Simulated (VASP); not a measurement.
# TaNi3 (I4/mmm) in VASP: equation of state

How stiff is TaNi3 in PBE, and what volume does it want? The cell is scaled to several volumes.

Program: VASP 6.6.1. These are calculated values, not measurements. Logs are shortened: lines on timing, memory, paths and dates and some standing lists are left out, and cuts for length are marked.

## Step 1: Starting point

Symmetry: I4/mmm, No. 139, tetragonal system. The conventional cell has a = 3.627 Å, b = 3.627 Å, c = 7.455 Å, α = 90.00°, β = 90.00°, γ = 90.00°. Around Ta (site symmetry 4/mmm) lie 12 Ni at 2.56 to 2.60 Å. Ni (site symmetry 4/mmm) is surrounded by 4 Ta at 2.56 Å and 8 Ni at 2.60 Å. Ni (site symmetry -4m2) has 8 Ni at 2.56 to 2.60 Å and 4 Ta at 2.60 Å as nearest neighbours.

## Step 2: Equation of state, PBE, collinear spin, ferromagnetic start, 11.52 Å³/atom (volume scaled by 0.94)

Input file INCAR:

```
PREC = Accurate
ENCUT = 520
EDIFF = 1E-7
ISMEAR = -1
SIGMA = 0.05
LREAL = F
LASPH = T
NELM = 100
ALGO = Normal
ISIF = 2
LWAVE = F
LCHARG = F
ISPIN = 2
MAGMOM = 0 1 1 1
LORBIT = 11
LMAXMIX = 4
GGA = PE
NBANDS = 32
```

Input file KPOINTS:

```
Automatic mesh
0
Gamma
  10 10 10
```

Input file POSCAR:

```
TaNi3
1.0
   -1.7764794082      1.7764794082      3.6514072202
    1.7764794082     -1.7764794082      3.6514072202
    1.7764794082      1.7764794082     -3.6514072202
Ta Ni
1 3
Direct
    0.0000000000      0.0000000000      0.0000000000
    0.5000000000      0.5000000000      0.0000000000
    0.2500000000      0.7500000000      0.5000000000
    0.7500000000      0.2500000000      0.5000000000
```

Potentials or basis: VASP PAW PBE potentials, release 64 (Ta_pv, Ni).

Run with:

```bash
$ cat potpaw_PBE.64/Ta_pv/POTCAR potpaw_PBE.64/Ni/POTCAR > POTCAR
$ mpirun -np 1 vasp_std > vasp.out
```

OUTCAR:

```text
PREC = Accurate
   ENCUT = 520
   EDIFF = 1E-7
   ISMEAR = -1
   LREAL = F
   LASPH = T
   NELM = 100
   ISIF = 2
   ISPIN = 2
   LORBIT = 11
   GGA = PE

 Found    102 irreducible k-points:

 Following reciprocal coordinates:
            Coordinates               Weight
  0.000000  0.000000  0.000000      1.000000
  0.100000 -0.000000  0.000000      8.000000
  0.200000 -0.000000  0.000000      8.000000
  0.300000 -0.000000  0.000000      8.000000
  0.400000 -0.000000  0.000000      8.000000
  0.500000  0.000000 -0.000000      4.000000
   k-points           NKPTS =    102   k-points in BZ     NKDIM =    102   number of bands    NBANDS=     32
   number of dos      NEDOS =    301   number of ions     NIONS =      4
   total plane-waves  NPLWV =  46656
   dimension x,y,z NGX =    36 NGY =   36 NGZ =   36
   dimension x,y,z NGXF=    72 NGYF=   72 NGZF=   72
   ions per type =               1   3
   NGX,Y,Z   is equivalent  to a cutoff of  13.50, 13.50, 13.50 a.u.
   NGXF,Y,Z  is equivalent  to a cutoff of  27.01, 27.01, 27.01 a.u.
 SYSTEM =  unknown system
   PREC   = accura    normal or accurate (medium, high low for compatibility)
   ISTART =      0    job   : 0-new  1-cont  2-samecut
   ICHARG =      2    charge: 1-file 2-atom 10-const
   ISPIN  =      2    spin polarized calculation?
   LNONCOLLINEAR =      F non collinear calculations
   LSORBIT =      F    spin-orbit coupling
   LASPH  =      T    aspherical Exc in radial PAW
   ENCUT  =  520.0 eV  38.22 Ry    6.18 a.u.   8.24  8.24  8.24*2*pi/ulx,y,z
   NELM   =    100;   NELMIN=  2; NELMDL= -5     # of ELM steps
   EDIFF  = 0.1E-06   stopping-criterion for ELM
   LREAL  =      F    real-space projection
   EDIFFG = 0.1E-05   stopping-criterion for IOM
   NSW    =      0    number of steps for IOM
   IBRION =     -1    ionic relax: 0-MD 1-quasi-New 2-CG
   NFREE  =      0    steps in history (QN), initial steepest desc. (CG)
   ISIF   =      2    stress and relaxation
   ISYM   =      2    0-nonsym 1-usesym 2-fastsym
   POTIM  = 0.5000    time-step for ionic-motion
   TEBEG  =    0.0;   TEEND  =   0.0 temperature during run
   PSTRESS=    0.0 pullay stress
   NELECT =      41.0000    total number of electrons
   NUPDOWN=      -1.0000    fix difference up-down
   EMIN   =  10.00;   EMAX   =-10.00  energy-range for DOS
   EFERMI =   0.00;   METHOD = LEGACY
   ISMEAR =    -1;   SIGMA  =   0.05  broadening in eV -4-tet -1-fermi 0-gaus
   EFERMI_NEDOS =   21; number of points for ismear=-14 and -15
   IALGO  =     38    algorithm
   IMIX   =      4    mixing-type and parameters
     AMIX     =   0.40;   BMIX     =  1.00
     AMIX_MAG =   1.60;   BMIX_MAG =  1.00
  volume/ion in A,a.u.               =      11.52        77.76
  Fermi-wavevector in a.u.,A,eV,Ry     =   1.574427  2.975236 33.726406  2.478821
  Thomas-Fermi vector in A             =   2.675563
   LORBIT       =     11    0 simple, 1 ext, 2 COOP (PROOUT), +10 PAW based schemes
   GGA     = PE    functional components
   LHFCALC =     F    Hartree Fock is set to
   AEXX    =    0.0000 exact exchange contribution
   IVDW    =     0    specifies the selected vdW correction
   LEPSILON=     F    determine dielectric tensor
   LRPA    =     F    only Hartree local field effects (RPA)
 spin polarized calculation
  energy-cutoff  :      520.00
  volume of cell :       46.09
 maximum number of plane-waves:      1269
 NGX is ok and might be reduce to    36
   NGX = 17   NGY = 17   NGZ = 17

 number of electron      41.0000013 magnetization       0.0000669

 number of electron      41.0000013 magnetization      -0.0000306

 Free energy of the ion-electron system (eV)
  ---------------------------------------------------
  ext. energy  EPLUGINS =         0.00000000
  ---------------------------------------------------
  free energy    TOTEN  =       -29.49497160 eV

  energy without entropy =      -29.48374848  energy(sigma->0) =      -29.48936004

 E-fermi :   9.5264     XC(G=0): -13.5682

 val. band max:        9.4860194629   @ k =  -0.3000   0.3000   0.0000
 cond. band min:       9.5288768964   @ k =  -0.2000  -0.2000   0.2000
 fundamental gap:      0.0428574335
 Fermi energy:         9.5263834421

 spin component 1

 k-point     1 :       0.0000    0.0000    0.0000
  band No.  band energies     occupation
      1     -25.0865      1.00000
      2     -25.0846      1.00000
      3     -25.0846      1.00000
      4      -0.0070      1.00000
      5       4.2122      1.00000
      6       4.7874      1.00000
[... 24 lines left out ...]
     31      20.5288      0.00000
     32      21.4346      0.00000

 k-point     2 :       0.1000   -0.0000    0.0000
  band No.  band energies     occupation
      1     -25.0955      1.00000
      2     -25.0868      1.00000
      3     -25.0847      1.00000
      4       0.1822      1.00000
      5       4.3101      1.00000
      6       4.8582      1.00000
[... 24 lines left out ...]
     31      21.4496      0.00000
     32      22.2262      0.00000

 k-point     3 :       0.2000   -0.0000    0.0000
  band No.  band energies     occupation
      1     -25.1237      1.00000
      2     -25.0875      1.00000
      3     -25.0851      1.00000
      4       0.7297      1.00000
      5       4.5794      1.00000
      6       5.0308      1.00000
[... 24 lines left out ...]
     31      22.0124      0.00000
     32      22.0535      0.00000

 k-point     4 :       0.3000   -0.0000    0.0000
  band No.  band energies     occupation
      1     -25.1583      1.00000
      2     -25.0885      1.00000
      3     -25.0854      1.00000
      4       1.5729      1.00000
      5       4.9498      1.00000
      6       5.1092      1.00000
[... 24 lines left out ...]
     31      21.9552      0.00000
     32      23.0618      0.00000

 k-point     5 :       0.4000   -0.0000    0.0000
  band No.  band energies     occupation
      1     -25.1861      1.00000
      2     -25.0892      1.00000
      3     -25.0858      1.00000
      4       2.5894      1.00000
      5       4.7198      1.00000
      6       5.3295      1.00000
[... 24 lines left out ...]
     31      22.0753      0.00000
     32      23.0916      0.00000

 k-point     6 :       0.5000    0.0000   -0.0000
  band No.  band energies     occupation
      1     -25.1966      1.00000
      2     -25.0895      1.00000
      3     -25.0859      1.00000
      4       3.3506      1.00000
      5       4.1539      1.00000
      6       5.4951      1.00000
[... 24 lines left out ...]
     31      22.5529      0.00000
     32      23.0719      0.00000

 [... further k-points ...]

 spin component 2

 k-point     1 :       0.0000    0.0000    0.0000
  band No.  band energies     occupation
      1     -25.0865      1.00000
      2     -25.0846      1.00000
      3     -25.0846      1.00000
      4      -0.0070      1.00000
      5       4.2122      1.00000
      6       4.7874      1.00000
[... 24 lines left out ...]
     31      20.5288      0.00000
     32      21.4346      0.00000

 k-point     2 :       0.1000   -0.0000    0.0000
  band No.  band energies     occupation
      1     -25.0955      1.00000
      2     -25.0868      1.00000
      3     -25.0847      1.00000
      4       0.1822      1.00000
      5       4.3101      1.00000
      6       4.8582      1.00000
[... 24 lines left out ...]
     31      21.4496      0.00000
     32      22.2262      0.00000

 k-point     3 :       0.2000   -0.0000    0.0000
  band No.  band energies     occupation
      1     -25.1237      1.00000
      2     -25.0875      1.00000
      3     -25.0851      1.00000
      4       0.7297      1.00000
      5       4.5794      1.00000
      6       5.0308      1.00000
[... 24 lines left out ...]
     31      22.0124      0.00000
     32      22.0535      0.00000

 k-point     4 :       0.3000   -0.0000    0.0000
  band No.  band energies     occupation
      1     -25.1583      1.00000
      2     -25.0885      1.00000
      3     -25.0854      1.00000
      4       1.5729      1.00000
      5       4.9498      1.00000
      6       5.1092      1.00000
[... 24 lines left out ...]
     31      21.9552      0.00000
     32      23.0618      0.00000

 k-point     5 :       0.4000   -0.0000    0.0000
  band No.  band energies     occupation
      1     -25.1861      1.00000
      2     -25.0892      1.00000
      3     -25.0858      1.00000
      4       2.5894      1.00000
      5       4.7198      1.00000
      6       5.3295      1.00000
[... 24 lines left out ...]
     31      22.0753      0.00000
     32      23.0916      0.00000

 k-point     6 :       0.5000    0.0000   -0.0000
  band No.  band energies     occupation
      1     -25.1966      1.00000
      2     -25.0895      1.00000
      3     -25.0859      1.00000
      4       3.3506      1.00000
      5       4.1539      1.00000
      6       5.4951      1.00000
[... 24 lines left out ...]
     31      22.5529      0.00000
     32      23.0719      0.00000

 [... further k-points ...]

------------------------ aborting loop because EDIFF is reached ----------------------------------------

  FORCE on cell =-STRESS in cart. coord.  units (eV):
  Direction    XX          YY          ZZ          XY          YZ          ZX
  --------------------------------------------------------------------------------------
  -------------------------------------------------------------------------------------
  Total        5.3307723      5.3307723      5.5034615      0.0000000     -0.0000000      0.0000000
  in kB      185.2934639    185.2934639    191.2960041      0.0000000     -0.0000000      0.0000000
  external PRESSURE =     187.2943106 kB  Pullay stress =       0.0000000 kB

 VOLUME and BASIS-vectors are now :
 -----------------------------------------------------------------------------
  energy-cutoff  :      520.00
  volume of cell :       46.09
      direct lattice vectors                 reciprocal lattice vectors
    -1.776479408  1.776479408  3.651407220     0.000000000  0.281455556  0.136933508
     1.776479408 -1.776479408  3.651407220     0.281455556  0.000000000  0.136933508
     1.776479408  1.776479408 -3.651407220     0.281455556  0.281455556  0.000000000

 POSITION                                       TOTAL-FORCE (eV/Angst)
 -----------------------------------------------------------------------------------
      0.00000      0.00000      0.00000        -0.000000     -0.000000     -0.000000
      0.00000      0.00000      3.65141        -0.000000     -0.000000     -0.000000
      1.77648      0.00000      1.82570         0.000000     -0.000000     -0.000000
      0.00000      1.77648      1.82570        -0.000000      0.000000      0.000000
 -----------------------------------------------------------------------------------
    total drift:                               -0.000000      0.000000      0.000000

  FREE ENERGIE OF THE ION-ELECTRON SYSTEM (eV)
  ---------------------------------------------------
  free  energy   TOTEN  =       -29.4949716025 eV

  energy  without entropy=      -29.4837484850  energy(sigma->0) =      -29.48936004

 total charge

# of ion       s       p       d       tot
------------------------------------------
    1        0.408   6.234   2.354   8.996
    2        0.568   0.574   8.421   9.563
    3        0.546   0.601   8.394   9.540
    4        0.546   0.601   8.394   9.540
--------------------------------------------------
tot          2.067   8.010  27.563  37.640

 magnetization (x)

# of ion       s       p       d       tot
------------------------------------------
    1       -0.000  -0.000  -0.000  -0.000
    2       -0.000  -0.000  -0.000  -0.000
    3        0.000   0.000  -0.000  -0.000
    4        0.000   0.000  -0.000  -0.000
--------------------------------------------------
tot         -0.000   0.000  -0.000  -0.000
```

Run time: 9.5 min. Hardware: 1 thread of Intel Xeon Platinum 8375C at 2.90GHz (Ice Lake), shared host; peak memory 0.4 GiB.

What came out:

```
Free energy                                           : -29.4950 eV
Pressure                                              : 18.7 GPa
Band gap on the k mesh                                : none (metal or under the smearing width)
Net moment                                            : 0.00 μB per cell
Valence electrons inside the program's atomic spheres : Ta 9.00; Ni 9.56, 9.54
```

## Step 3: Equation of state, PBE, collinear spin, ferromagnetic start, 11.77 Å³/atom (volume scaled by 0.96)

Input file INCAR:

```
  PREC = Accurate
  ENCUT = 520
  EDIFF = 1E-7
  ISMEAR = -1
  SIGMA = 0.05
  LREAL = False
  LASPH = True
  NELM = 100
  ALGO = Normal
  ISIF = 2
  LWAVE = False
  LCHARG = False
  ISPIN = 2
  MAGMOM = 0 1 1 1
  LORBIT = 11
  LMAXMIX = 4
  GGA = PE
  NBANDS = 32
```

Input file KPOINTS:

```
regular mesh
0
Gamma
  10 10 10
```

Input file POSCAR:

```
TaNi3
1.0
   -1.7889902387      1.7889902387      3.6771222028
    1.7889902387     -1.7889902387      3.6771222028
    1.7889902387      1.7889902387     -3.6771222028
Ta Ni
1 3
Direct
    0.0000000000      0.0000000000      0.0000000000
    0.5000000000      0.5000000000      0.0000000000
    0.2500000000      0.7500000000      0.5000000000
    0.7500000000      0.2500000000      0.5000000000
```

Potentials or basis: VASP PAW PBE potentials, release 64 (Ta_pv, Ni).

Run with:

```bash
$ cat potpaw_PBE.64/Ta_pv/POTCAR potpaw_PBE.64/Ni/POTCAR > POTCAR
$ mpirun -np 1 vasp_std > vasp.out
```

Run time: 7.6 min. Hardware: 1 thread of Intel Xeon Platinum 8375C at 2.90GHz (Ice Lake), shared host; peak memory 0.4 GiB.

The run converged. Its results:

```
Free energy                                           : -29.5909 eV
Pressure                                              : 12.7 GPa
Band gap on the k mesh                                : none (metal or under the smearing width)
Net moment                                            : 0.00 μB per cell
Valence electrons inside the program's atomic spheres : Ta 8.95; Ni 9.52, 9.50
```

## Step 4: Equation of state, PBE, collinear spin, ferromagnetic start, 12.01 Å³/atom (volume scaled by 0.98)

Input file INCAR:

```
PREC = Accurate
ENCUT = 520
EDIFF = 1E-7
ISMEAR = -1
SIGMA = 0.05
LREAL = F
LASPH = T
NELM = 100
ALGO = Normal
ISIF = 2
LWAVE = F
LCHARG = F
ISPIN = 2
MAGMOM = 0 1 1 1
LORBIT = 11
LMAXMIX = 4
GGA = PE
NBANDS = 32
```

Input file KPOINTS:

```
Automatic mesh
0
Gamma
  10 10 10
```

Input file POSCAR:

```
TaNi3
1.0
   -1.8013284923      1.8013284923      3.7024824677
    1.8013284923     -1.8013284923      3.7024824677
    1.8013284923      1.8013284923     -3.7024824677
Ta Ni
1 3
Direct
    0.0000000000      0.0000000000      0.0000000000
    0.5000000000      0.5000000000      0.0000000000
    0.2500000000      0.7500000000      0.5000000000
    0.7500000000      0.2500000000      0.5000000000
```

Run with:

```bash
$ cat potpaw_PBE.64/Ta_pv/POTCAR potpaw_PBE.64/Ni/POTCAR > POTCAR
$ mpirun -np 1 vasp_std > vasp.out
```

Run time: 8 min. Hardware: 1 thread of Intel Xeon Platinum 8375C at 2.90GHz (Ice Lake), shared host; peak memory 0.41 GiB.

The run converged. Its results:

```yaml
Free_energy: -29.6517 eV
Pressure: 7.2 GPa
Band_gap_on_the_k_mesh: none (metal or under the smearing width)
Net_moment: 0.00 μB per cell
Valence_electrons_inside_the_program's_atomic_spheres: Ta 8.91; Ni 9.48, 9.46
```

## Step 5: Equation of state, PBE, collinear spin, ferromagnetic start, 12.50 Å³/atom (volume scaled by 1.02)

Input file INCAR:

```
PREC     = Accurate       # precision mode
ENCUT    = 520            # plane-wave cutoff, eV
EDIFF    = 1E-7           # SCF threshold, eV
ISMEAR   = -1             # smearing method
SIGMA    = 0.05           # smearing width, eV
LREAL    = F              # projectors in reciprocal space
LASPH    = T              # aspherical terms in the spheres
NELM     = 120            # most SCF steps
ALGO     = Normal         # electronic algorithm
ISIF     = 2              # what is computed and relaxed
LWAVE    = F              # write WAVECAR
LCHARG   = F              # write CHGCAR
ISPIN    = 2              # spin polarisation
MAGMOM   = 0 1 1 1        # initial moments
LORBIT   = 11             # projections on sites
LMAXMIX  = 4              # l up to which the mixer works
GGA      = PE             # functional
NBANDS   = 32             # bands
```

Input file KPOINTS:

```
regular mesh
0
Gamma
  10 10 10
```

Input file POSCAR:

```
TaNi3
1.0
   -1.8255102838      1.8255102838      3.7521861499
    1.8255102838     -1.8255102838      3.7521861499
    1.8255102838      1.8255102838     -3.7521861499
Ta Ni
1 3
Direct
    0.0000000000      0.0000000000      0.0000000000
    0.5000000000      0.5000000000      0.0000000000
    0.2500000000      0.7500000000      0.5000000000
    0.7500000000      0.2500000000      0.5000000000
```

Run with:

```bash
$ cat potpaw_PBE.64/Ta_pv/POTCAR potpaw_PBE.64/Ni/POTCAR > POTCAR
$ mpirun -np 1 vasp_std > vasp.out
```

Run time: 8.8 min. Hardware: 1 thread of Intel Xeon Platinum 8375C at 2.90GHz (Ice Lake), shared host; peak memory 0.41 GiB.

Results (log left out):

- Free energy: -29.6823 eV
- Pressure: -2.0 GPa
- Band gap on the k mesh: none (metal or under the smearing width)
- Net moment: 0.00 μB per cell
- Valence electrons inside the program's atomic spheres: Ta 8.83; Ni 9.40, 9.38

## Step 6: Equation of state, PBE, collinear spin, ferromagnetic start

Potentials or basis: VASP PAW PBE potentials, release 64 (Ta_pv, Ni).

No new run: the results of the series are fitted here.

Results:

* Equilibrium volume: 12.39 Å³/atom
* Bulk modulus at fixed shape and positions: 219 GPa
* Pressure derivative of the bulk modulus: 4.5 (rough: it moves with the points fitted)

Energy against volume, from the lowest point:
| volume (Å³/atom) | energy (meV/atom) |
| --- | --- |
| 11.523 | 46.83 |
| 11.769 | 22.85 |
| 12.014 | 7.65 |
| 12.259 | 0.31 |
| 12.504 | 0.00 |

Caveat: the cell was scaled at fixed shape and fractional positions, which overstates the stiffness of a crystal with free parameters, most of all of layers and chains. Spin-orbit coupling is left out, which matters for the levels of Ta.
